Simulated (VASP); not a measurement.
# BaFe2S3 with r2SCAN + rVV10: from relaxation to properties

How well does r2SCAN + rVV10 reproduce what experiment finds for BaFe2S3? The cell is relaxed first, and properties follow on it. The steps: relaxing cell and atoms (r2SCAN + rVV10), second relaxation, density, ELF and potential (r2SCAN + rVV10), band structure (r2SCAN + rVV10), density of states (r2SCAN + rVV10) and zone-centre phonons (r2SCAN + rVV10). The start is a cell from a database of measured crystal structures.

Calculated with VASP 6.6.1; r2SCAN with rVV10, spin-polarised from a ferromagnetic start; plane waves and PAW (Ba_sv, Fe, S).

Experimental background.

“Pressure-induced Superconductivity in the Iron-based Ladder Material BaFe2S3” (2015, arxiv:1507.05864) reports for BaFe2S3, orthorhombic ladder structure, by neutron powder diffraction, Rietveld (crushed crystals, sample 1): lattice constant a (a (rung direction)) 8.787 ± 0.001 Å at 295 K; lattice constant b (b (interlayer direction)) 11.225 ± 0.001 Å at 295 K; lattice constant c (c (leg direction)) 5.288 ± 0.001 Å at 295 K; moment of Fe (ordered moment per Fe, stripe-type order) 1.2 ± 0.06 μB at 4 K.

### Step 1. Starting point

Before any relaxation, the start is as follows. It takes space group Cmcm (No. 63, orthorhombic). Conventional cell: a = 8.784 Å, b = 11.219 Å, c = 5.286 Å, α = 90.00°, β = 90.00°, γ = 90.00°. Ba has 10 S at 3.29 to 3.92 Å and 4 Fe at 3.92 Å nearest. Nearest to Fe lie 4 S at 2.27 to 2.29 Å. Nearest to S lie 2 Fe at 2.27 Å and 4 Ba at 3.29 to 3.92 Å. S has 4 Fe at 2.29 Å and 2 Ba at 3.46 Å nearest. Farther neighbours and most contacts between anions are not listed.

### Step 2. Relaxing cell and atoms (r2SCAN + rVV10)

The start need not lie at this functional's minimum. ISIF = 3 frees volume, shape and positions, and EDIFFG sets the threshold on forces and stress at which the search stops. r2SCAN adds the kinetic-energy density, costs more than a GGA and is run with LASPH. LUSE_VDW switches on a nonlocal correlation term for dispersion.

The input, INCAR:

```
SYSTEM = BaFe2S3
PREC = Accurate
ENCUT = 400
EDIFF = 1E-06
NELM = 100
ISMEAR = 0
SIGMA = 0.05
LREAL = .FALSE.
ALGO = Normal
METAGGA = R2SCAN
LUSE_VDW = .TRUE.
IVDW_NL = 2
BPARAM = 11.95
CPARAM = 0.0093
LASPH = .TRUE.
NBANDS = 69
ISPIN = 2
MAGMOM = 0 0 3 3 3 3 0 0 0 0 0 0
LMAXMIX = 4
LORBIT = 11
LWAVE = .FALSE.
LCHARG = .FALSE.
KPAR = 4
NCORE = 2
IBRION = 2
NSW = 60
ISIF = 3
EDIFFG = -0.01
```

The input, POSCAR:

```
BaFe2S3
1.0
    4.3917500000     -5.6095000000      0.0000000000
    4.3917500000      5.6095000000      0.0000000000
    0.0000000000      0.0000000000      5.2860000000
Ba Fe S
2 4 6
Direct
    0.3141000000      0.6859000000      0.2500000000
    0.6859000000      0.3141000000      0.7500000000
    0.8464000000      0.8464000000      0.0000000000
    0.1536000000      0.1536000000      0.5000000000
    0.1536000000      0.1536000000      0.0000000000
    0.8464000000      0.8464000000      0.5000000000
    0.8306000000      0.5842000000      0.2500000000
    0.1694000000      0.4158000000      0.7500000000
    0.5842000000      0.8306000000      0.7500000000
    0.4158000000      0.1694000000      0.2500000000
    0.8853000000      0.1147000000      0.2500000000
    0.1147000000      0.8853000000      0.7500000000
```

The input, KPOINTS:

```
Automatic mesh
0
Gamma
3 3 4
0 0 0
```

Potentials, in the order of the species: Ba_sv, Fe and S (PBE family, release 64).

Command:

```sh
$ mpirun -np 8 vasp_std
```

The log of the run:

```text
[banner, memory and clock lines left out]
running    8 mpi-ranks, on    1 nodes
 distrk:  each k-point on    2 cores,    4 groups
 distr:  one band on    2 cores,    1 groups

 POSCAR found type information on POSCAR BaFeS
 POSCAR found :  3 types and      12 ions
|                                                                             |
|               ----> ADVICE to this user running VASP <----                  |
|                                                                             |
|     You have switched on vdW-DFT.                                           |
|     This routine was written and supplied by Jiri Klimes. We recommend      |
|     that you carefully read and cite the following publications:            |
|       J. Klimes, D.R. Bowler, A. Michelides                                 |
|          J. Phys.: Cond Matt. 22 022201 (2010)                              |
|       J. Klimes, D.R. Bowler, A. Michelides                                 |
|          Phys. Rev. B. 83, 195131 (2011)                                    |
|     and references therein.                                                 |
|                                                                             |

|                                                                             |
|               ----> ADVICE to this user running VASP <----                  |
|                                                                             |
|     You enforced a specific xc type in the INCAR file but a different       |
|     [... a line on the potential file left out ...]
|     I HOPE YOU KNOW WHAT YOU ARE DOING!                                     |
|                                                                             |

 LDA part: xc-table for (None), standard interpolation
 POSCAR, INCAR and KPOINTS ok, starting setup
 FFT: planning ... GRIDC
 FFT: planning ... GRID_SOFT
 FFT: planning ... GRID
 WAVECAR not read
 entering main loop
       N       E                     dE             d eps       ncg     rms          rms(c)
Total rVV10 correction in eV:      1.9491754    99.4996742
Total rVV10 correction in eV:      1.9491754    99.4996742
Total rVV10 correction in eV:      1.9491754    99.4996742
Total rVV10 correction in eV:      1.9491754    99.4996742
DAV:   1     0.637804033657E+03    0.63780E+03   -0.30063E+04  3312   0.102E+03
DAV:   2    -0.913531636029E+02   -0.72916E+03   -0.67802E+03  3367   0.289E+02
DAV:   3    -0.188784278604E+03   -0.97431E+02   -0.92841E+02  4384   0.121E+02
DAV:   4    -0.194789396690E+03   -0.60051E+01   -0.59207E+01  4848   0.308E+01
DAV:   5    -0.195079554796E+03   -0.29016E+00   -0.28965E+00  5184   0.566E+00    0.349E+01
Total rVV10 correction in eV:      1.9212174    99.4996712
Total rVV10 correction in eV:      1.9212174    99.4996712
Total rVV10 correction in eV:      1.9212174    99.4996712
Total rVV10 correction in eV:      1.9212174    99.4996712
DAV:   6    -0.194420648263E+03    0.65891E+00   -0.16791E+02  4875   0.116E+02    0.743E+01
Total rVV10 correction in eV:      1.9537507    99.4996704
Total rVV10 correction in eV:      1.9537507    99.4996704
Total rVV10 correction in eV:      1.9537507    99.4996704
Total rVV10 correction in eV:      1.9537507    99.4996704
DAV:   7    -0.167102593793E+03    0.27318E+02   -0.72454E+01  4261   0.951E+01    0.209E+01
Total rVV10 correction in eV:      1.9867473    99.4996707
Total rVV10 correction in eV:      1.9867473    99.4996707
Total rVV10 correction in eV:      1.9867473    99.4996707
Total rVV10 correction in eV:      1.9867473    99.4996707
DAV:   8    -0.169874159548E+03   -0.27716E+01   -0.13719E+01  4640   0.130E+01    0.118E+01
Total rVV10 correction in eV:      2.0459049    99.4996709
Total rVV10 correction in eV:      2.0459049    99.4996709
Total rVV10 correction in eV:      2.0459049    99.4996709
Total rVV10 correction in eV:      2.0459049    99.4996709
DAV:   9    -0.169549660760E+03    0.32450E+00   -0.18540E+00  4872   0.103E+01    0.642E+00
Total rVV10 correction in eV:      2.0608397    99.4996710
Total rVV10 correction in eV:      2.0608397    99.4996710
Total rVV10 correction in eV:      2.0608397    99.4996710
Total rVV10 correction in eV:      2.0608397    99.4996710
DAV:  10    -0.169720818125E+03   -0.17116E+00   -0.95812E-01  4944   0.677E+00    0.522E+00
Total rVV10 correction in eV:      2.0578734    99.4996708
Total rVV10 correction in eV:      2.0578734    99.4996708
Total rVV10 correction in eV:      2.0578734    99.4996708
Total rVV10 correction in eV:      2.0578734    99.4996708
DAV:  11    -0.169786806290E+03   -0.65988E-01   -0.14123E-01  4776   0.189E+00    0.317E+00
Total rVV10 correction in eV:      2.0551832    99.4996708
Total rVV10 correction in eV:      2.0551832    99.4996708
Total rVV10 correction in eV:      2.0551832    99.4996708
Total rVV10 correction in eV:      2.0551832    99.4996708
DAV:  12    -0.169818762819E+03   -0.31957E-01   -0.68559E-02  4896   0.180E+00    0.180E+00
Total rVV10 correction in eV:      2.0541405    99.4996707
Total rVV10 correction in eV:      2.0541405    99.4996707
Total rVV10 correction in eV:      2.0541405    99.4996707
Total rVV10 correction in eV:      2.0541405    99.4996707
DAV:  13    -0.169817622372E+03    0.11404E-02   -0.25702E-02  5104   0.137E+00    0.870E-01
Total rVV10 correction in eV:      2.0542723    99.4996707
Total rVV10 correction in eV:      2.0542723    99.4996707
Total rVV10 correction in eV:      2.0542723    99.4996707
Total rVV10 correction in eV:      2.0542723    99.4996707
DAV:  14    -0.169819488843E+03   -0.18665E-02   -0.13505E-02  5064   0.903E-01    0.326E-01
Total rVV10 correction in eV:      2.0565613    99.4996707
Total rVV10 correction in eV:      2.0565613    99.4996707
Total rVV10 correction in eV:      2.0565613    99.4996707
Total rVV10 correction in eV:      2.0565613    99.4996707
DAV:  15    -0.169820666402E+03   -0.11776E-02   -0.57129E-03  5168   0.576E-01    0.243E-01
Total rVV10 correction in eV:      2.0572560    99.4996707
Total rVV10 correction in eV:      2.0572560    99.4996707
Total rVV10 correction in eV:      2.0572560    99.4996707
Total rVV10 correction in eV:      2.0572560    99.4996707
DAV:  16    -0.169820943324E+03   -0.27692E-03   -0.15553E-03  4504   0.309E-01    0.134E-01
Total rVV10 correction in eV:      2.0575035    99.4996707
Total rVV10 correction in eV:      2.0575035    99.4996707
Total rVV10 correction in eV:      2.0575035    99.4996707
Total rVV10 correction in eV:      2.0575035    99.4996707
DAV:  17    -0.169821111320E+03   -0.16800E-03   -0.34340E-04  4915   0.813E-02    0.108E-01
Total rVV10 correction in eV:      2.0577242    99.4996707
[...]
Total rVV10 correction in eV:      2.1276139    99.4996715
Total rVV10 correction in eV:      2.1276139    99.4996715
Total rVV10 correction in eV:      2.1276139    99.4996715
DAV:   7    -0.169967332514E+03    0.57895E-03   -0.40229E-03  5331   0.470E-01    0.345E-01
Total rVV10 correction in eV:      2.1286347    99.4996715
Total rVV10 correction in eV:      2.1286347    99.4996715
Total rVV10 correction in eV:      2.1286347    99.4996715
Total rVV10 correction in eV:      2.1286347    99.4996715
DAV:   8    -0.169967260769E+03    0.71745E-04   -0.96102E-04  5363   0.232E-01    0.873E-02
Total rVV10 correction in eV:      2.1288985    99.4996715
Total rVV10 correction in eV:      2.1288985    99.4996715
Total rVV10 correction in eV:      2.1288985    99.4996715
Total rVV10 correction in eV:      2.1288985    99.4996715
DAV:   9    -0.169967242018E+03    0.18752E-04   -0.12333E-04  4939   0.569E-02    0.406E-02
Total rVV10 correction in eV:      2.1289401    99.4996715
Total rVV10 correction in eV:      2.1289401    99.4996715
Total rVV10 correction in eV:      2.1289401    99.4996715
Total rVV10 correction in eV:      2.1289401    99.4996715
DAV:  10    -0.169967244069E+03   -0.20507E-05   -0.20129E-05  4571   0.257E-02    0.224E-02
Total rVV10 correction in eV:      2.1289723    99.4996715
Total rVV10 correction in eV:      2.1289723    99.4996715
Total rVV10 correction in eV:      2.1289723    99.4996715
Total rVV10 correction in eV:      2.1289723    99.4996715
DAV:  11    -0.169967243494E+03    0.57483E-06   -0.10261E-05  4891   0.234E-02    0.770E-03
Total rVV10 correction in eV:      2.1289793    99.4996715
Total rVV10 correction in eV:      2.1289793    99.4996715
Total rVV10 correction in eV:      2.1289793    99.4996715
Total rVV10 correction in eV:      2.1289793    99.4996715
DAV:  12    -0.169967242293E+03    0.12003E-05   -0.12702E-06  2130   0.522E-03    0.592E-03
Total rVV10 correction in eV:      2.1289724    99.4996715
Total rVV10 correction in eV:      2.1289724    99.4996715
Total rVV10 correction in eV:      2.1289724    99.4996715
Total rVV10 correction in eV:      2.1289724    99.4996715
DAV:  13    -0.169967242459E+03   -0.16604E-06   -0.24142E-07  1946   0.431E-03
Total rVV10 correction in eV:      2.1289730    99.4996715
Total rVV10 correction in eV:      2.1289730    99.4996715
Total rVV10 correction in eV:      2.1289730    99.4996715
Total rVV10 correction in eV:      2.1289730    99.4996715
Total rVV10 correction in eV:      2.1289715    99.4996715
Total rVV10 correction in eV:      2.1289715    99.4996715
Total rVV10 correction in eV:      2.1289715    99.4996715
Total rVV10 correction in eV:      2.1289715    99.4996715
   2 F= -.16996724E+03 E0= -.16996497E+03  d E =-.145771E+00  mag=    15.9706
[... from here on, the cycles between the ionic steps are left out ...]
   3 F= -.16999523E+03 E0= -.16999326E+03  d E =-.173759E+00  mag=    15.9456
   4 F= -.17002938E+03 E0= -.17002739E+03  d E =-.341522E-01  mag=    15.9446
   5 F= -.17004515E+03 E0= -.17004196E+03  d E =-.499229E-01  mag=    15.9432
   6 F= -.17007945E+03 E0= -.17007501E+03  d E =-.342943E-01  mag=    15.8782
   7 F= -.17014430E+03 E0= -.17014202E+03  d E =-.991508E-01  mag=    15.0972
   8 F= -.17016329E+03 E0= -.17016173E+03  d E =-.189885E-01  mag=    15.0548
   9 F= -.17016358E+03 E0= -.17016201E+03  d E =-.192770E-01  mag=    15.0539
  10 F= -.17016803E+03 E0= -.17016645E+03  d E =-.444793E-02  mag=    15.0542
  11 F= -.17017207E+03 E0= -.17017048E+03  d E =-.849060E-02  mag=    15.0545
  12 F= -.17017227E+03 E0= -.17017067E+03  d E =-.868947E-02  mag=    15.0545
  13 F= -.17017411E+03 E0= -.17017249E+03  d E =-.183561E-02  mag=    15.0549
  14 F= -.17017466E+03 E0= -.17017303E+03  d E =-.238709E-02  mag=    15.0554
  15 F= -.17017617E+03 E0= -.17017454E+03  d E =-.150893E-02  mag=    15.0541
  16 F= -.17017712E+03 E0= -.17017548E+03  d E =-.246237E-02  mag=    15.0520
  17 F= -.17017903E+03 E0= -.17017740E+03  d E =-.190919E-02  mag=    15.0524
  18 F= -.17018099E+03 E0= -.17017937E+03  d E =-.386608E-02  mag=    15.0530
  19 F= -.17018117E+03 E0= -.17017956E+03  d E =-.404965E-02  mag=    15.0533
  20 F= -.17018193E+03 E0= -.17018031E+03  d E =-.756423E-03  mag=    15.0507
  21 F= -.17018208E+03 E0= -.17018046E+03  d E =-.915634E-03  mag=    15.0485
  22 F= -.17018228E+03 E0= -.17018065E+03  d E =-.193178E-03  mag=    15.0479
  23 F= -.17018228E+03 E0= -.17018065E+03  d E =-.192930E-03  mag=    15.0479
 curvature:  -1.13 expect dE=-0.267E-03 dE for cont linesearch -0.888E-08
 trial: gam= 0.81684 g(F)=  0.119E-03 g(S)=  0.119E-03 ort =-0.214E-05 (trialstep = 0.119E+01)
 search vector abs. value=  0.621E-03
 bond charge predicted
       N       E                     dE             d eps       ncg     rms          rms(c)
Total rVV10 correction in eV:      2.0665846    99.4996720
Total rVV10 correction in eV:      2.0665846    99.4996720
Total rVV10 correction in eV:      2.0665846    99.4996720
Total rVV10 correction in eV:      2.0665846    99.4996720
DAV:   1    -0.170182183929E+03    0.94056E-04   -0.47915E-02  3317   0.906E-01    0.182E-01
Total rVV10 correction in eV:      2.0660318    99.4996719
Total rVV10 correction in eV:      2.0660318    99.4996719
Total rVV10 correction in eV:      2.0660318    99.4996719
Total rVV10 correction in eV:      2.0660318    99.4996719
DAV:   2    -0.170182460097E+03   -0.27617E-03   -0.46349E-03  4752   0.506E-01    0.179E-01
Total rVV10 correction in eV:      2.0659845    99.4996719
Total rVV10 correction in eV:      2.0659845    99.4996719
Total rVV10 correction in eV:      2.0659845    99.4996719
Total rVV10 correction in eV:      2.0659845    99.4996719
DAV:   3    -0.170182452462E+03    0.76351E-05   -0.36346E-04  4880   0.219E-01    0.716E-02
Total rVV10 correction in eV:      2.0658293    99.4996719
Total rVV10 correction in eV:      2.0658293    99.4996719
Total rVV10 correction in eV:      2.0658293    99.4996719
Total rVV10 correction in eV:      2.0658293    99.4996719
DAV:   4    -0.170182445890E+03    0.65726E-05   -0.90437E-05  4936   0.445E-02    0.360E-02
Total rVV10 correction in eV:      2.0657288    99.4996719
Total rVV10 correction in eV:      2.0657288    99.4996719
Total rVV10 correction in eV:      2.0657288    99.4996719
Total rVV10 correction in eV:      2.0657288    99.4996719
DAV:   5    -0.170182446877E+03   -0.98697E-06   -0.30325E-05  4857   0.551E-02    0.203E-02
Total rVV10 correction in eV:      2.0657090    99.4996719
Total rVV10 correction in eV:      2.0657090    99.4996719
Total rVV10 correction in eV:      2.0657090    99.4996719
Total rVV10 correction in eV:      2.0657090    99.4996719
DAV:   6    -0.170182448528E+03   -0.16510E-05   -0.78933E-06  4824   0.254E-02    0.926E-03
Total rVV10 correction in eV:      2.0656991    99.4996719
Total rVV10 correction in eV:      2.0656991    99.4996719
Total rVV10 correction in eV:      2.0656991    99.4996719
Total rVV10 correction in eV:      2.0656991    99.4996719
DAV:   7    -0.170182450225E+03   -0.16975E-05   -0.14768E-06  2228   0.617E-03    0.507E-03
Total rVV10 correction in eV:      2.0656956    99.4996719
Total rVV10 correction in eV:      2.0656956    99.4996719
Total rVV10 correction in eV:      2.0656956    99.4996719
Total rVV10 correction in eV:      2.0656956    99.4996719
DAV:   8    -0.170182450490E+03   -0.26428E-06   -0.47389E-07  1851   0.734E-03
Total rVV10 correction in eV:      2.0656994    99.4996719
Total rVV10 correction in eV:      2.0656994    99.4996719
Total rVV10 correction in eV:      2.0656994    99.4996719
Total rVV10 correction in eV:      2.0656994    99.4996719
Total rVV10 correction in eV:      2.0656955    99.4996719
Total rVV10 correction in eV:      2.0656955    99.4996719
Total rVV10 correction in eV:      2.0656955    99.4996719
Total rVV10 correction in eV:      2.0656955    99.4996719
  24 F= -.17018245E+03 E0= -.17018080E+03  d E =-.172566E-03  mag=    15.0454
 trial-energy change:   -0.000173  1 .order   -0.000168   -0.000279   -0.000057
 step:   1.4478(harm=  1.4880)  dis= 0.00380  next Energy=  -170.182457 (dE=-0.179E-03)
 reached required accuracy - stopping structural energy minimisation
```

It took 27 min on 8 MPI ranks of Intel Xeon 6975P-C (Granite Rapids), shared host; peak memory 4 GiB.

The logs omit lines about the potential files and the build; timing stands in the text.

(Continued in part 2 of 7.)

[Lines on the potential files, build, host, timing and source positions are cut from VASP's logs without a mark.]

[Logs are printed without paths, hosts, clocks, repeated set-up lines and the standing remarks that a program may print on its own settings, such as how far it seeks lower states.]

[Hosts, paths, dates, database ids (printed as entryN), source tags and the programs' standing remarks are cut or masked in the printed files.]

[A measured line is paired with the nearest computed mode of its activity, which favours agreement.]

[In band tables of VASP the shares of atoms and orbitals are scaled to a sum of 1 inside the atoms' spheres.]
